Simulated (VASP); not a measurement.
# TiNbAlV (Pm) in VASP: single point with PBE

Aim: the single point of TiNbAlV with PBE.

Program: VASP 6.6.1. These are calculated values, not measurements. Logs are shortened: lines on timing, memory, paths and dates and some standing lists are left out, and cuts for length are marked.

### 1 The cell of the first run

Symmetry: Pm, No. 6, monoclinic system. Conventional cell: a = 6.055 Å, b = 3.468 Å, c = 6.137 Å, α = 90.00°, β = 90.28°, γ = 90.00°. Within 3.6 Å of Al (site symmetry m) lie 4 V at 2.75 to 3.08 Å and 2 Ti at 2.76 Å and 4 Nb at 2.76 to 3.14 Å and 4 Al at 2.80 to 3.47 Å. Al (site symmetry m) has 2 V at 2.76 Å and 4 Al at 2.80 to 3.47 Å and 4 Ti at 2.82 to 3.18 Å and 4 Nb at 2.86 to 3.08 Å within 3.6 Å. Ti (site symmetry m) has 4 V at 2.69 to 3.19 Å and 4 Ti at 2.76 to 3.47 Å and 4 Nb at 2.81 to 3.10 Å and 2 Al at 2.82 Å within 3.5 Å. Ti (site symmetry m) has 4 V at 2.69 to 3.15 Å and 4 Ti at 2.76 to 3.47 Å and 4 Al at 2.76 to 3.18 Å and 2 Nb at 2.83 Å within 3.5 Å. Within 3.5 Å of V (site symmetry m) lie 4 V at 2.66 to 3.47 Å and 4 Ti at 2.69 to 3.15 Å and 2 Al at 2.75 Å and 4 Nb at 2.80 to 3.14 Å. Within 3.5 Å of V (site symmetry m) lie 4 V at 2.66 to 3.47 Å and 4 Ti at 2.69 to 3.19 Å and 2 Nb at 2.75 Å and 4 Al at 2.76 to 3.08 Å. Nb (site symmetry m) has 4 Nb at 2.78 to 3.47 Å and 2 V at 2.80 Å and 4 Ti at 2.83 to 3.10 Å and 4 Al at 2.86 to 3.14 Å within 3.7 Å. Within 3.6 Å of Nb (site symmetry m) lie 4 V at 2.75 to 3.14 Å and 4 Al at 2.76 to 3.08 Å and 4 Nb at 2.78 to 3.47 Å and 2 Ti at 2.81 Å.

### 2 Single point, PBE

INCAR

```
SYSTEM = TiNbAlV
ALGO = Normal ; EDIFF = 1E-6
ENCUT = 520 ; GGA = PE
ISIF = 2 ; ISMEAR = 1
LASPH = .TRUE. ; LCHARG = .TRUE.
LELF = .TRUE. ; LREAL = .FALSE.
LVHAR = .TRUE. ; LWAVE = .FALSE.
NBANDS = 51 ; NELM = 100
PREC = Accurate ; SIGMA = 0.15
```

KPOINTS

```
Automatic mesh
0
Gamma
  7 4 4
  0 0.5 0.5
```

POSCAR

```
TiNbAlV
1.0
    3.4676500000     -0.0000070000     -0.0000030000
   -0.0000140000      6.0550510000      0.0148920000
   -0.0000060000      0.0148920000      6.1365500000
Al Ti V Nb
2 2 2 2
Direct
    0.0025500000      1.0038200000      0.4927300000
    0.5025500000      0.7422600000      0.7413000000
    0.0025500000      0.4949500000      1.0108600000
    0.5025500000      0.7422000000      0.2591300000
    0.5025500000      0.2627000000      0.2552400000
    1.0025500000      0.4948800000      0.4905900000
    1.0025500000      1.0066100000      1.0037700000
    0.5025500000      0.2512800000      0.7435000000
```

Potentials or basis: VASP PAW PBE potentials, release 64 (Al, Ti_sv, V_sv, Nb_sv).

Launch:

```console
$ cat potpaw_PBE.64/Al/POTCAR potpaw_PBE.64/Ti_sv/POTCAR potpaw_PBE.64/V_sv/POTCAR potpaw_PBE.64/Nb_sv/POTCAR > POTCAR
$ mpirun -np 1 vasp_std > vasp.out
```

OUTCAR:

```text
SYSTEM = TiNbAlV
   EDIFF = 1E-6
   ENCUT = 520
   GGA = PE
   ISIF = 2
   ISMEAR = 1
   LASPH = .TRUE.
   LREAL = .FALSE.
   NELM = 100
   PREC = Accurate

 ion  position               nearest neighbor table
   1  0.003  0.004  0.493-   5 2.75   5 2.75   4 2.76   4 2.76   8 2.76   8 2.76   2 2.80   2 2.80
                             6 2.97   7 3.00   6 3.08   7 3.14
   2  0.503  0.742  0.741-   6 2.76   6 2.76   1 2.80   1 2.80   3 2.82   3 2.82   7 2.86   7 2.86
                             4 2.96   8 2.97   8 3.08
   3  0.003  0.495  0.011-   5 2.69   5 2.69   4 2.76   4 2.76   8 2.81   8 2.81   2 2.82   2 2.82
                             7 2.96
   4  0.503  0.742  0.259-   6 2.69   6 2.69   3 2.76   3 2.76   1 2.76   1 2.76   7 2.83   7 2.83
                             5 2.90   2 2.96
   5  0.503  0.263  0.255-   6 2.66   6 2.66   3 2.69   3 2.69   1 2.75   1 2.75   7 2.80   7 2.80
                             4 2.90
   6  0.003  0.495  0.491-   5 2.66   5 2.66   4 2.69   4 2.69   8 2.75   8 2.75   2 2.76   2 2.76
                             1 2.97   1 3.08
   7  0.003  0.007  0.004-   8 2.78   8 2.78   5 2.80   5 2.80   4 2.83   4 2.83   2 2.86   2 2.86
                             3 2.96   1 3.00   1 3.14
   8  0.503  0.251  0.743-   6 2.75   6 2.75   1 2.76   1 2.76   7 2.78   7 2.78   3 2.81   3 2.81
                             2 2.97   2 3.08

  LATTYP: Found a simple monoclinic cell.
 ALAT       =     6.0550693129
 B/A-ratio  =     0.5726854344
 C/A-ratio  =     1.0134595911
 COS(beta)  =    -0.0048861759

  Lattice vectors:

 A1 = (  -0.0000140000,   6.0550510000,   0.0148920000)
 A2 = (   3.4676500000,  -0.0000070000,  -0.0000030000)
 A3 = (   0.0000060000,  -0.0148920000,  -6.1365500000)

Analysis of symmetry for initial positions (statically):
=====================================================================
 Subroutine PRICEL returns:
 Original cell was already a primitive cell.

 Routine SETGRP: Setting up the symmetry group for a
 simple monoclinic supercell.

 Subroutine GETGRP returns: Found  2 space group operations
 (whereof  1 operations were pure point group operations)
 out of a pool of  4 trial point group operations.

The static configuration has the point symmetry C_1 .
 The point group associated with its full space group is C_1h.

Analysis of symmetry for dynamics (positions and initial velocities):
=====================================================================
 Subroutine PRICEL returns:
 Original cell was already a primitive cell.

 Routine SETGRP: Setting up the symmetry group for a
 simple monoclinic supercell.

 Subroutine GETGRP returns: Found  2 space group operations
 (whereof  1 operations were pure point group operations)
 out of a pool of  4 trial point group operations.

The dynamic configuration has the point symmetry C_1 .
 The point group associated with its full space group is C_1h.

 Subroutine INISYM returns: Found  2 space group operations
 (whereof  1 operations are pure point group operations),
 and found     1 'primitive' translations

----------------------------------------------------------------------------------------

                                     Primitive cell

  volume of cell :     128.8471

  direct lattice vectors                    reciprocal lattice vectors
     3.467650000 -0.000007000 -0.000003000     0.288379738  0.000000666  0.000000280
    -0.000014000  6.055051000  0.014892000     0.000000333  0.165152361 -0.000400787
    -0.000006000  0.014892000  6.136550000     0.000000140 -0.000400787  0.162958986

  length of vectors
     3.467650000  6.055069313  6.136568070     0.288379738  0.165152847  0.162959479

  position of ions in fractional coordinates (direct lattice)
     0.002550000  0.003820000  0.492730000
     0.502550000  0.742260000  0.741300000
     0.002550000  0.494950000  0.010860000
     0.502550000  0.742200000  0.259130000
     0.502550000  0.262700000  0.255240000
     0.002550000  0.494880000  0.490590000
     0.002550000  0.006610000  0.003770000
     0.502550000  0.251280000  0.743500000

  ion indices of the primitive-cell ions
   primitive index   ion index
                 1           1
                 2           2
                 3           3
                 4           4
                 5           5
                 6           6
                 7           7
                 8           8

----------------------------------------------------------------------------------------

 KPOINTS: Automatic mesh

Automatic generation of k-mesh.
 Grid dimensions read from file:
 generate k-points for:    7    4    4

 Generating k-lattice:

  Cartesian coordinates                     Fractional coordinates (reciprocal lattice)
     0.041197105  0.000000095  0.000000040     0.142857143  0.000000000  0.000000000
     0.000000083  0.041288090 -0.000100197     0.000000000  0.250000000 -0.000000000
     0.000000035 -0.000100197  0.040739747     0.000000000  0.000000000  0.250000000

  Length of vectors
     0.041197105  0.041288212  0.040739870

  Shift w.r.t. Gamma in fractional coordinates (k-lattice)
     0.000000000  0.500000000  0.500000000

 Subroutine IBZKPT returns following result:
 ===========================================

 Found     32 irreducible k-points:

 Following reciprocal coordinates:
            Coordinates               Weight
  0.000000  0.125000  0.125000      2.000000
  0.142857  0.125000  0.125000      4.000000
  0.285714  0.125000  0.125000      4.000000
  0.428571  0.125000  0.125000      4.000000
  0.000000  0.375000  0.125000      2.000000
  0.142857  0.375000  0.125000      4.000000
[... 16 lines left out ...]
  0.285714  0.375000  0.375000      4.000000
  0.428571  0.375000  0.375000      4.000000
 [... further k-points ...]
   k-points           NKPTS =     32   k-points in BZ     NKDIM =     32   number of bands    NBANDS=     51
   number of dos      NEDOS =    301   number of ions     NIONS =      8
   total plane-waves  NPLWV =  64512
   dimension x,y,z NGX =    28 NGY =   48 NGZ =   48
   dimension x,y,z NGXF=    56 NGYF=   96 NGZF=   96
   ions per type =               2   2   2   2
   NGX,Y,Z   is equivalent  to a cutoff of  13.42, 13.18, 13.00 a.u.
   NGXF,Y,Z  is equivalent  to a cutoff of  26.85, 26.36, 26.01 a.u.
 SYSTEM =  TiNbAlV
   PREC   = accura    normal or accurate (medium, high low for compatibility)
   ISTART =      0    job   : 0-new  1-cont  2-samecut
   ICHARG =      2    charge: 1-file 2-atom 10-const
   ISPIN  =      1    spin polarized calculation?
   LNONCOLLINEAR =      F non collinear calculations
   LSORBIT =      F    spin-orbit coupling
   LASPH  =      T    aspherical Exc in radial PAW
   ENCUT  =  520.0 eV  38.22 Ry    6.18 a.u.   6.45 11.26 11.41*2*pi/ulx,y,z
   NELM   =    100;   NELMIN=  2; NELMDL= -5     # of ELM steps
   EDIFF  = 0.1E-05   stopping-criterion for ELM
   LREAL  =      F    real-space projection
   EDIFFG = 0.1E-04   stopping-criterion for IOM
   NSW    =      0    number of steps for IOM
   IBRION =     -1    ionic relax: 0-MD 1-quasi-New 2-CG
   NFREE  =      0    steps in history (QN), initial steepest desc. (CG)
   ISIF   =      2    stress and relaxation
   ISYM   =      2    0-nonsym 1-usesym 2-fastsym
   POTIM  = 0.5000    time-step for ionic-motion
   TEBEG  =    0.0;   TEEND  =   0.0 temperature during run
   PSTRESS=    0.0 pullay stress
   NELECT =      82.0000    total number of electrons
   NUPDOWN=      -1.0000    fix difference up-down
   EMIN   =  10.00;   EMAX   =-10.00  energy-range for DOS
   EFERMI =   0.00;   METHOD = LEGACY
   ISMEAR =     1;   SIGMA  =   0.15  broadening in eV -4-tet -1-fermi 0-gaus
   EFERMI_NEDOS =   21; number of points for ismear=-14 and -15
   IALGO  =     38    algorithm
   IMIX   =      4    mixing-type and parameters
     AMIX     =   0.40;   BMIX     =  1.00
     AMIX_MAG =   1.60;   BMIX_MAG =  1.00
  volume/ion in A,a.u.               =      16.11       108.69
  Fermi-wavevector in a.u.,A,eV,Ry     =   1.408168  2.661052 26.979505  1.982938
  Thomas-Fermi vector in A             =   2.530353
   LORBIT       =      0    0 simple, 1 ext, 2 COOP (PROOUT), +10 PAW based schemes
   GGA     = PE    functional components
   LHFCALC =     F    Hartree Fock is set to
   AEXX    =    0.0000 exact exchange contribution
   IVDW    =     0    specifies the selected vdW correction
   LEPSILON=     F    determine dielectric tensor
   LRPA    =     F    only Hartree local field effects (RPA)
 non-spin polarized calculation
 Methfessel and Paxton  Order N= 1 SIGMA  =   0.15
  energy-cutoff  :      520.00
  volume of cell :      128.85
 maximum number of plane-waves:      3494
 NGX is ok and might be reduce to    28
   NGX = 13   NGY = 23   NGZ = 23

 number of electron      82.0000007 magnetization

 Free energy of the ion-electron system (eV)
  ---------------------------------------------------
  ext. energy  EPLUGINS =         0.00000000
  ---------------------------------------------------
  free energy    TOTEN  =       -62.53087604 eV

  energy without entropy =      -62.52950797  energy(sigma->0) =      -62.53042002

 E-fermi :   9.3668     XC(G=0): -11.8117

 val. band max:        9.3574442793   @ k =   0.0000   0.1250   0.1250
 cond. band min:       9.3697908949   @ k =   0.4286  -0.3750   0.3750
 fundamental gap:      0.0123466156
 Fermi energy:         9.3668387032

 k-point     1 :       0.0000    0.1250    0.1250
  band No.  band energies     occupation
      1     -54.5440      2.00000
      2     -54.4787      2.00000
      3     -47.1177      2.00000
      4     -47.0423      2.00000
      5     -45.0597      2.00000
      6     -44.9148      2.00000
[... 43 lines left out ...]
     50      10.9741     -0.00000
     51      11.6622     -0.00000

 k-point     2 :       0.1429    0.1250    0.1250
  band No.  band energies     occupation
      1     -54.5406      2.00000
      2     -54.4811      2.00000
      3     -47.1130      2.00000
      4     -47.0451      2.00000
      5     -45.0511      2.00000
      6     -44.9200      2.00000
[... 1180 lines left out ...]
 k-point    24 :       0.4286    0.3750    0.3750
  band No.  band energies     occupation
      1     -54.5209      2.00000
      2     -54.4971      2.00000
      3     -47.0840      2.00000
      4     -47.0661      2.00000
      5     -45.0001      2.00000
      6     -44.9573      2.00000
[... 43 lines left out ...]
     50      11.5304     -0.00000
     51      11.8057     -0.00000

 [... further k-points ...]

------------------------ aborting loop because EDIFF is reached ----------------------------------------

  FORCE on cell =-STRESS in cart. coord.  units (eV):
  Direction    XX          YY          ZZ          XY          YZ          ZX
  --------------------------------------------------------------------------------------
  -------------------------------------------------------------------------------------
  Total       -0.1059058     -0.1504393     -0.1401959      0.0000006     -0.0006463      0.0000002
  in kB       -1.3169090     -1.8706701     -1.7432965      0.0000070     -0.0080361      0.0000029
  external PRESSURE =      -1.6436252 kB  Pullay stress =       0.0000000 kB

 VOLUME and BASIS-vectors are now :
 -----------------------------------------------------------------------------
  energy-cutoff  :      520.00
  volume of cell :      128.85
      direct lattice vectors                 reciprocal lattice vectors
     3.467650000 -0.000007000 -0.000003000     0.288379738  0.000000666  0.000000280
    -0.000014000  6.055051000  0.014892000     0.000000333  0.165152361 -0.000400787
    -0.000006000  0.014892000  6.136550000     0.000000140 -0.000400787  0.162958986

 POSITION                                       TOTAL-FORCE (eV/Angst)
 -----------------------------------------------------------------------------------
      0.00884      0.03047      3.02372        -0.000000      0.002845     -0.006237
      1.74265      4.50546      4.56008         0.000000     -0.003725      0.005825
      0.00884      2.99711      0.07401        -0.000000      0.005494      0.003792
      1.74266      4.49791      1.60122         0.000000     -0.006220     -0.008540
      1.74266      1.59446      1.57020         0.000000     -0.001335     -0.001015
      0.00883      3.00383      3.01790        -0.000000      0.002407      0.001271
      0.00884      0.04008      0.02323         0.000000     -0.005781      0.002604
      1.74266      1.53258      4.56627        -0.000000      0.006315      0.002300
 -----------------------------------------------------------------------------------
    total drift:                                0.000175     -0.000750      0.000325

  FREE ENERGIE OF THE ION-ELECTRON SYSTEM (eV)
  ---------------------------------------------------
  free  energy   TOTEN  =       -62.5308760420 eV

  energy  without entropy=      -62.5295079650  energy(sigma->0) =      -62.53042002
```

Wall time 7.8 min (1 thread of AMD EPYC 7R43 (Zen 3), shared host); peak memory 0.32 GiB.

What came out:

- Free energy: -62.5309 eV
- Pressure: -0.2 GPa
- Largest force: 0.011 eV/Å
- Band gap on the k mesh: zero (bands 41 and 42 overlap by 0.90 eV)

Forces in eV/Å, atoms in the order of the input:
```
Al   0.000  0.003 -0.006
Al   0.000 -0.004  0.006
Ti   0.000  0.005  0.004
Ti   0.000 -0.006 -0.009
V    0.000 -0.001 -0.001
V    0.000  0.002  0.001
Nb   0.000 -0.006  0.003
Nb   0.000  0.006  0.002
```
